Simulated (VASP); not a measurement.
# Settings for P: charged layer

P, sheet, 4 atoms in the cell. PBEsol; PAW potentials P (PBE set). VASP 6.6.1.

Wanted: energies over the neutral cell within 0.003 eV.

Starting cell: layer relaxed first with the same functional; Charge step (e per cell): 0.1.

POSCAR of the starting run:
```
P
1.0
    4.4400646609      0.0000000000      0.0000000000
    0.0000000000      3.2855395855      0.0000000000
    0.0000000000      0.0000000000     16.1114175629
P
4
Direct
    0.0000000000      0.0000000000      0.4344744944
    0.1657840801      0.0000000000      0.5655255056
    0.6657840801      0.5000000000      0.4344744944
    0.5000000000      0.5000000000      0.5655255056
```

The series start from vacuum (Å): 14; truncation: LCOARSEN F, default padding; k spacing (1/Å): 0.2; Cutoff ENCUT (eV): 330; PREC: Accurate; ALGO: Normal. Each series keeps the choices made before it, and each single choice may use up half of a tolerance. Times cover all steps of a run.

## Vacuum (Å)

| Vacuum (Å) | Energies over the neutral cell, largest deviation (eV) |
|---|---|
| 8 | 0.0012 |
| 11 | 0.0000 |
| 14 | 0.0000 |
| 18 (reference) | 0.0000 |

Chosen: 8, the loosest value from which every tighter one stays within half of the tolerance.

## Truncation

| Truncation | Energies over the neutral cell, largest deviation (eV) |
|---|---|
| LCOARSEN F, default padding | 0.0000 |
| LCOARSEN T | 0.0000 |
| IPAD 1, FACTOR 0.5 | 0.0744 |

Chosen: LCOARSEN F, default padding.

## k spacing (1/Å)

| k spacing (1/Å) | Energies over the neutral cell, largest deviation (eV) |
|---|---|
| 0.5 | 0.0158 |
| 0.3 | 0.0105 |
| 0.2 | 0.0062 |
| 0.1 (reference) | 0.0000 |

Chosen: 0.1; the next looser run is off by more than half of the tolerance, so convergence isn't shown beyond this value.

## Cutoff ENCUT (eV)

| Cutoff ENCUT (eV) | Energies over the neutral cell, largest deviation (eV) |
|---|---|
| 260 | 0.0003 |
| 290 | 0.0001 |
| 330 | 0.0000 |
| 460 (reference) | 0.0000 |

Chosen: 260.

## PREC

| PREC | Energies over the neutral cell, largest deviation (eV) | Time (s) |
|---|---|---|
| Accurate | 0.0000 | 34 |
| Normal | 0.0000 | 24 |

Chosen: Normal, the fastest of those that stay within half of the tolerance.

## ALGO

| ALGO | Energies over the neutral cell, largest deviation (eV) | Time (s) |
|---|---|---|
| Normal | 0.0000 | 24 |
| Fast | 0.0000 | 23 |

Chosen: Normal.

## All choices together

| Input | Energies over the neutral cell, largest deviation (eV) | Time (s) |
|---|---|---|
| uniform background, no truncation (naive) | 0.2587 | 41 |
| chosen settings | 0.0009 | 24 |
| reference settings throughout | 0.0000 | 206 |

The chosen settings stay within the tolerance of the reference run, but the reference itself isn't shown to be converged in: k spacing (1/Å).

Values of the reference run: Energies over the neutral cell: 0.4335, 0.2308, 0 eV over the neutral cell.

## The input

INCAR.step1:
```
SYSTEM = P
ALGO = Normal
EDIFF = 1E-6
ENCUT = 260
GGA = PS
ISMEAR = 0
KERNEL_TRUNCATION/IDIMENSIONALITY = 2
KERNEL_TRUNCATION/ISURFACE = 3
KERNEL_TRUNCATION/LCOARSEN = .FALSE.
KERNEL_TRUNCATION/LTRUNCATE = .TRUE.
KPAR = 4
LASPH = .TRUE.
LCHARG = .FALSE.
LREAL = .FALSE.
LWAVE = .FALSE.
NELM = 150
PREC = Normal
SIGMA = 0.05
```

INCAR.step2, as INCAR.step1 but for:
```
+ NELECT = 19.9
```

INCAR.step3 changes the same tag again: NELECT = 19.95.

KPOINTS:
```
Automatic mesh
0
Gamma
  15 20 1
  0 0 0
```

POSCAR:
```
P
1.0
    4.4400646609      0.0000000000      0.0000000000
    0.0000000000      3.2855395855      0.0000000000
    0.0000000000      0.0000000000     10.1114175629
P
4
Direct
    0.0000000000      0.0000000000      0.3955924058
    0.1657840801      0.0000000000      0.6044075942
    0.6657840801      0.5000000000      0.3955924058
    0.5000000000      0.5000000000      0.6044075942
```

Commands (each step's output is kept before the next begins):
```
cat potpaw_PBE.64/P/POTCAR > POTCAR
cp INCAR.step1 INCAR
mpirun -np 4 vasp_std > vasp.out
rm WAVECAR CHG
cp INCAR.step2 INCAR
mpirun -np 4 vasp_std > vasp.out
rm WAVECAR CHG
cp INCAR.step3 INCAR
mpirun -np 4 vasp_std > vasp.out
```

Limits: An infinite charged layer has no vacuum level far away: the truncated interaction sets the zero in the layer itself, so the energy per hole falls with the charge and equals the ionisation potential only at small charge.

The chosen input took VASP 6.6.1 24 s on 4 cores (Intel Xeon Platinum 8488C (Sapphire Rapids)), a shared host.

## An input that fails: charged slab in a uniform background, wide vacuum

It runs to its end, but against the unchanged starting input it is off by 0.0727 eV in the energies over the neutral cell.

Vacuum (Å): 14 becomes 24.

Changes against the starting input:
```
(all steps)
- KERNEL_TRUNCATION/LTRUNCATE = True
- KERNEL_TRUNCATION/IDIMENSIONALITY = 2
- KERNEL_TRUNCATION/ISURFACE = 3
- KERNEL_TRUNCATION/LCOARSEN = False
(POSCAR)
-    0.0000000000      0.0000000000     16.1114175629
+    0.0000000000      0.0000000000     26.1114175629
-    0.0000000000      0.0000000000      0.4344744944
-    0.1657840801      0.0000000000      0.5655255056
-    0.6657840801      0.5000000000      0.4344744944
-    0.5000000000      0.5000000000      0.5655255056
+    0.0000000000      0.0000000000      0.4595690744
+    0.1657840801      0.0000000000      0.5404309256
+    0.6657840801      0.5000000000      0.4595690744
+    0.5000000000      0.5000000000      0.5404309256
```
